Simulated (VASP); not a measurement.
# SrMg (Pm-3m) in VASP: further runs

SrMg is run at these levels: PBEsol; tasks: single point.

Everything below comes from runs of VASP 6.6.1. Logs are shortened: lines on timing, memory, paths and dates and some standing lists are left out, and cuts for length are marked.

### Step 1. The cell of the first run

Symmetry: Pm-3m, No. 221, cubic system. The conventional cell has a = 3.654 Å, b = 3.654 Å, c = 3.654 Å, α = 90.00°, β = 90.00°, γ = 90.00°. Sr (site symmetry m-3m) has 8 Mg at 3.16 Å and 6 Sr at 3.65 Å within 4.2 Å. Mg (site symmetry m-3m) has 8 Sr at 3.16 Å and 6 Mg at 3.65 Å within 4.2 Å.

### Step 2. Single point, PBEsol

File INCAR:

```
PREC = Accurate
ENCUT = 520
EDIFF = 1E-6
ISMEAR = -1
SIGMA = 0.1
LREAL = F
LASPH = T
NELM = 60
ALGO = Normal
ISIF = 2
LWAVE = F
LCHARG = T
GGA = PS
LELF = T
LVHAR = T
NBANDS = 13
```

File KPOINTS:

```
Automatic mesh
0
Gamma
  12 12 12
```

File POSCAR:

```
SrMg
1.0
    3.6543215447      0.0000000000      0.0000000000
    0.0000000000      3.6543215447      0.0000000000
    0.0000000000      0.0000000000      3.6543215447
Sr Mg
1 1
Direct
    0.5000000000      0.5000000000      0.5000000000
    0.0000000000      0.0000000000      0.0000000000
```

Potentials or basis: VASP PAW PBE potentials, release 64 (Sr_sv, Mg).

Started as:

```sh
> cat potpaw_PBE.64/Sr_sv/POTCAR potpaw_PBE.64/Mg/POTCAR > POTCAR
> mpirun -np 1 vasp_std > vasp.out
```

OUTCAR:

```text
PREC = Accurate
   ENCUT = 520
   EDIFF = 1E-6
   ISMEAR = -1
   LREAL = F
   LASPH = T
   NELM = 60
   ISIF = 2
   GGA = PS

 ion  position               nearest neighbor table
   1  0.500  0.500  0.500-   2 3.16   2 3.16   2 3.16   2 3.16   2 3.16   2 3.16   2 3.16   2 3.16

   2  0.000  0.000  0.000-   1 3.16   1 3.16   1 3.16   1 3.16   1 3.16   1 3.16   1 3.16   1 3.16

  LATTYP: Found a simple cubic cell.
 ALAT       =     3.6543215447

  Lattice vectors:

 A1 = (   3.6543215447,   0.0000000000,   0.0000000000)
 A2 = (   0.0000000000,   3.6543215447,   0.0000000000)
 A3 = (   0.0000000000,   0.0000000000,   3.6543215447)

Analysis of symmetry for initial positions (statically):
=====================================================================
 Subroutine PRICEL returns:
 Original cell was already a primitive cell.

 Routine SETGRP: Setting up the symmetry group for a
 simple cubic supercell.

 Subroutine GETGRP returns: Found 48 space group operations
 (whereof 48 operations were pure point group operations)
 out of a pool of 48 trial point group operations.

The static configuration has the point symmetry O_h .

Analysis of symmetry for dynamics (positions and initial velocities):
=====================================================================
 Subroutine PRICEL returns:
 Original cell was already a primitive cell.

 Routine SETGRP: Setting up the symmetry group for a
 simple cubic supercell.

 Subroutine GETGRP returns: Found 48 space group operations
 (whereof 48 operations were pure point group operations)
 out of a pool of 48 trial point group operations.

The dynamic configuration has the point symmetry O_h .

 Subroutine INISYM returns: Found 48 space group operations
 (whereof 48 operations are pure point group operations),
 and found     1 'primitive' translations

----------------------------------------------------------------------------------------

                                     Primitive cell

  volume of cell :      48.8001

  direct lattice vectors                    reciprocal lattice vectors
     3.654321545  0.000000000  0.000000000     0.273648607  0.000000000  0.000000000
     0.000000000  3.654321545  0.000000000     0.000000000  0.273648607  0.000000000
     0.000000000  0.000000000  3.654321545     0.000000000  0.000000000  0.273648607

  length of vectors
     3.654321545  3.654321545  3.654321545     0.273648607  0.273648607  0.273648607

  position of ions in fractional coordinates (direct lattice)
     0.500000000  0.500000000  0.500000000
     0.000000000  0.000000000  0.000000000

  ion indices of the primitive-cell ions
   primitive index   ion index
                 1           1
                 2           2

----------------------------------------------------------------------------------------

 KPOINTS: Automatic mesh

Automatic generation of k-mesh.
 Grid dimensions read from file:
 generate k-points for:   12   12   12

 Generating k-lattice:

  Cartesian coordinates                     Fractional coordinates (reciprocal lattice)
     0.022804051  0.000000000  0.000000000     0.083333333  0.000000000  0.000000000
     0.000000000  0.022804051  0.000000000     0.000000000  0.083333333  0.000000000
     0.000000000  0.000000000  0.022804051     0.000000000  0.000000000  0.083333333

  Length of vectors
     0.022804051  0.022804051  0.022804051

  Shift w.r.t. Gamma in fractional coordinates (k-lattice)
     0.000000000  0.000000000  0.000000000

 Subroutine IBZKPT returns following result:
 ===========================================

 Found     84 irreducible k-points:

 Following reciprocal coordinates:
            Coordinates               Weight
  0.000000  0.000000  0.000000      1.000000
  0.083333  0.000000  0.000000      6.000000
  0.166667  0.000000  0.000000      6.000000
  0.250000  0.000000  0.000000      6.000000
  0.333333  0.000000  0.000000      6.000000
  0.416667  0.000000  0.000000      6.000000
[... 16 lines left out ...]
  0.333333  0.333333  0.000000     12.000000
  0.416667  0.333333  0.000000     24.000000
 [... further k-points ...]
   k-points           NKPTS =     84   k-points in BZ     NKDIM =     84   number of bands    NBANDS=     13
   number of dos      NEDOS =    301   number of ions     NIONS =      2
   total plane-waves  NPLWV =  21952
   dimension x,y,z NGX =    28 NGY =   28 NGZ =   28
   dimension x,y,z NGXF=    56 NGYF=   56 NGZF=   56
   ions per type =               1   1
   NGX,Y,Z   is equivalent  to a cutoff of  12.74, 12.74, 12.74 a.u.
   NGXF,Y,Z  is equivalent  to a cutoff of  25.48, 25.48, 25.48 a.u.
 SYSTEM =  unknown system
   PREC   = accura    normal or accurate (medium, high low for compatibility)
   ISTART =      0    job   : 0-new  1-cont  2-samecut
   ICHARG =      2    charge: 1-file 2-atom 10-const
   ISPIN  =      1    spin polarized calculation?
   LNONCOLLINEAR =      F non collinear calculations
   LSORBIT =      F    spin-orbit coupling
   LASPH  =      T    aspherical Exc in radial PAW
   ENCUT  =  520.0 eV  38.22 Ry    6.18 a.u.   6.79  6.79  6.79*2*pi/ulx,y,z
   NELM   =     60;   NELMIN=  2; NELMDL= -5     # of ELM steps
   EDIFF  = 0.1E-05   stopping-criterion for ELM
   LREAL  =      F    real-space projection
   EDIFFG = 0.1E-04   stopping-criterion for IOM
   NSW    =      0    number of steps for IOM
   IBRION =     -1    ionic relax: 0-MD 1-quasi-New 2-CG
   NFREE  =      0    steps in history (QN), initial steepest desc. (CG)
   ISIF   =      2    stress and relaxation
   ISYM   =      2    0-nonsym 1-usesym 2-fastsym
   POTIM  = 0.5000    time-step for ionic-motion
   TEBEG  =    0.0;   TEEND  =   0.0 temperature during run
   PSTRESS=    0.0 pullay stress
   NELECT =      12.0000    total number of electrons
   NUPDOWN=      -1.0000    fix difference up-down
   EMIN   =  10.00;   EMAX   =-10.00  energy-range for DOS
   EFERMI =   0.00;   METHOD = LEGACY
   ISMEAR =    -1;   SIGMA  =   0.10  broadening in eV -4-tet -1-fermi 0-gaus
   EFERMI_NEDOS =   21; number of points for ismear=-14 and -15
   IALGO  =     38    algorithm
   IMIX   =      4    mixing-type and parameters
     AMIX     =   0.40;   BMIX     =  1.00
     AMIX_MAG =   1.60;   BMIX_MAG =  1.00
  volume/ion in A,a.u.               =      24.40       164.66
  Fermi-wavevector in a.u.,A,eV,Ry     =   1.025640  1.938179 14.312491  1.051938
  Thomas-Fermi vector in A             =   2.159491
   LORBIT       =      0    0 simple, 1 ext, 2 COOP (PROOUT), +10 PAW based schemes
   GGA     = PS    functional components
   LHFCALC =     F    Hartree Fock is set to
   AEXX    =    0.0000 exact exchange contribution
   IVDW    =     0    specifies the selected vdW correction
   LEPSILON=     F    determine dielectric tensor
   LRPA    =     F    only Hartree local field effects (RPA)
 non-spin polarized calculation
  energy-cutoff  :      520.00
  volume of cell :       48.80
 maximum number of plane-waves:      1357
 NGX is ok and might be reduce to    28
   NGX = 13   NGY = 13   NGZ = 13

 number of electron      12.0000000 magnetization

 Free energy of the ion-electron system (eV)
  ---------------------------------------------------
  ext. energy  EPLUGINS =         0.00000000
  ---------------------------------------------------
  free energy    TOTEN  =        -2.93959773 eV

  energy without entropy =       -2.89656555  energy(sigma->0) =       -2.91808164

 E-fermi :   3.6500     XC(G=0):  -9.4368

 val. band max:        3.6342452015   @ k =   0.2500   0.2500   0.0000
 cond. band min:       3.6718340609   @ k =   0.5000   0.5000   0.1667
 fundamental gap:      0.0375888594
 Fermi energy:         3.6499536065

 k-point     1 :       0.0000    0.0000    0.0000
  band No.  band energies     occupation
      1     -31.4777      2.00000
      2     -13.4118      2.00000
      3     -13.4118      2.00000
      4     -13.4118      2.00000
      5      -1.9963      2.00000
      6       3.9944      0.06185
      7       3.9944      0.06185
      8       9.0923      0.00000
      9       9.0923      0.00000
     10       9.0923      0.00000
     11       9.4628      0.00000
     12       9.4628      0.00000
     13       9.4628      0.00000

 k-point     2 :       0.0833    0.0000    0.0000
  band No.  band energies     occupation
      1     -31.4750      2.00000
      2     -13.4532      2.00000
      3     -13.4082      2.00000
      4     -13.4082      2.00000
      5      -1.8859      2.00000
      6       3.9891      0.06512
      7       4.0531      0.03487
      8       8.4646      0.00000
      9       8.4646      0.00000
     10       8.9054      0.00000
     11       9.4957      0.00000
     12      10.0891      0.00000
     13      10.0891      0.00000

 k-point     3 :       0.1667    0.0000    0.0000
  band No.  band energies     occupation
      1     -31.4675      2.00000
      2     -13.5642      2.00000
      3     -13.3984      2.00000
      4     -13.3984      2.00000
      5      -1.5674      2.00000
      6       3.8850      0.17407
      7       4.2243      0.00638
      8       7.7403      0.00000
      9       7.7403      0.00000
     10       8.6540      0.00000
     11       9.5885      0.00000
     12      10.8213      0.00000
     13      10.8213      0.00000
[... 305 lines left out ...]
 k-point    23 :       0.3333    0.3333    0.0000
  band No.  band energies     occupation
      1     -31.4173      2.00000
      2     -13.7932      2.00000
      3     -13.7698      2.00000
      4     -13.3316      2.00000
      5       0.6094      2.00000
      6       3.0010      1.99697
      7       4.2388      0.00553
      8       5.8645      0.00000
      9       7.0659      0.00000
     10       7.6156      0.00000
     11      10.3129      0.00000
     12      10.3879      0.00000
     13      13.0876      0.00000

 k-point    24 :       0.4167    0.3333    0.0000
  band No.  band energies     occupation
      1     -31.4100      2.00000
      2     -13.8761      2.00000
      3     -13.7637      2.00000
      4     -13.3218      2.00000
      5       0.9212      2.00000
      6       2.7986      1.99960
      7       4.3660      0.00155
      8       5.5764      0.00000
      9       6.9603      0.00000
     10       7.5793      0.00000
     11      10.5989      0.00000
     12      11.0277      0.00000
     13      12.5782      0.00000

 [... further k-points ...]
[... 5 lines left out ...]
  --------------------------------------------------------------------------------------
  -------------------------------------------------------------------------------------
  Total        4.5988050      4.5988050      4.5988050      0.0000000      0.0000000     -0.0000000
  in kB      150.9855199    150.9855199    150.9855199      0.0000000      0.0000000     -0.0000000
  external PRESSURE =     150.9855199 kB  Pullay stress =       0.0000000 kB

 VOLUME and BASIS-vectors are now :
 -----------------------------------------------------------------------------
  energy-cutoff  :      520.00
  volume of cell :       48.80
      direct lattice vectors                 reciprocal lattice vectors
     3.654321545  0.000000000  0.000000000     0.273648607  0.000000000  0.000000000
     0.000000000  3.654321545  0.000000000     0.000000000  0.273648607  0.000000000
     0.000000000  0.000000000  3.654321545     0.000000000  0.000000000  0.273648607

 POSITION                                       TOTAL-FORCE (eV/Angst)
 -----------------------------------------------------------------------------------
      1.82716      1.82716      1.82716         0.000000      0.000000      0.000000
      0.00000      0.00000      0.00000         0.000000      0.000000      0.000000
 -----------------------------------------------------------------------------------
    total drift:                                0.000000      0.000000      0.000000

  FREE ENERGIE OF THE ION-ELECTRON SYSTEM (eV)
  ---------------------------------------------------
  free  energy   TOTEN  =        -2.9395977321 eV

  energy  without entropy=       -2.8965655469  energy(sigma->0) =       -2.91808164
```

Wall time 29 s (1 thread of AMD EPYC 9R45 (Zen 5), shared host); peak memory 0.17 GiB.

Results:

```yaml
Free_energy: -2.9396 eV
Pressure: 15.1 GPa
Band_gap_on_the_k_mesh: zero (bands 6 and 7 overlap by 1.74 eV)
```

Levels at points of the mesh, in eV from the Fermi level:
```csv
k point,band 4,band 5,band 6,band 7,band 8,band 9
"(0.00, 0.00, 0.00)",-17.06,-5.65,0.34,0.34,5.44,5.44
"(0.50, 0.00, 0.00)",-17.01,-2.63,-2.38,1.58,2.60,2.60
"(0.50, 0.50, 0.00)",-16.95,-2.71,0.46,0.61,0.61,3.53
"(0.50, 0.50, 0.50)",-17.45,-1.16,-1.16,-1.16,2.01,4.89
```

Caveat: the cell stands under pressure; the PAW data sets were made with another functional, which shifts forces and pressure a little.

### Step 3. Single point, PBEsol

This run uses another cell than the first one, of 26.51 Å³/atom.

File INCAR:

```
SYSTEM = SrMg
PREC = Accurate
ENCUT = 520
EDIFF = 1E-6
ISMEAR = -1
SIGMA = 0.1
LREAL = .FALSE.
LASPH = .TRUE.
NELM = 80
ALGO = Normal
ISIF = 2
LWAVE = .FALSE.
LCHARG = .TRUE.
GGA = PS
LELF = .TRUE.
LVHAR = .TRUE.
NBANDS = 13
```

File KPOINTS:

```
Automatic mesh
0
G
  12 12 12
  0 0 0
```

File POSCAR:

```
SrMg
1.0
    3.7568935380      0.0000000000      0.0000000000
    0.0000000000      3.7568935380      0.0000000000
    0.0000000000      0.0000000000      3.7568935380
Sr Mg
1 1
Direct
    0.5000000000      0.5000000000      0.5000000000
    0.0000000000      0.0000000000      0.0000000000
```

Potentials or basis: VASP PAW PBE potentials, release 64 (Sr_sv, Mg).

Started as:

```sh
> cat potpaw_PBE.64/Sr_sv/POTCAR potpaw_PBE.64/Mg/POTCAR > POTCAR
> mpirun -np 1 vasp_std > vasp.out
```

Run time: 28 s. Hardware: 1 thread of AMD EPYC 9R45 (Zen 5), shared host; peak memory 0.17 GiB.

Results (log left out):

```yaml
Free_energy: -3.2686 eV
Pressure: 10.1 GPa
Band_gap_on_the_k_mesh: zero (bands 6 and 7 overlap by 1.61 eV)
```

Levels at points of the mesh, in eV from the Fermi level:
| k point | band 3 | band 4 | band 5 | band 6 | band 7 | band 8 | band 9 | band 10 |
| --- | --- | --- | --- | --- | --- | --- | --- | --- |
| (0.00, 0.00, 0.00) | -17.20 | -17.20 | -5.48 | 0.49 | 0.49 | 5.01 | 5.01 | 5.01 |
| (0.50, 0.00, 0.00) | -17.16 | -17.16 | -2.56 | -2.50 | 1.63 | 2.52 | 2.52 | 5.47 |
| (0.50, 0.50, 0.00) | -17.57 | -17.12 | -2.56 | 0.41 | 0.41 | 0.43 | 3.44 | 3.44 |
| (0.50, 0.50, 0.50) | -17.50 | -17.50 | -1.01 | -1.01 | -1.01 | 1.67 | 4.42 | 4.42 |

Caveat: the cell stands under pressure; the PAW data sets were made with another functional, which shifts forces and pressure a little.

[end of part 1 of 2]

The gap in the log of VASP goes by the Fermi energy; the results here count the filled bands.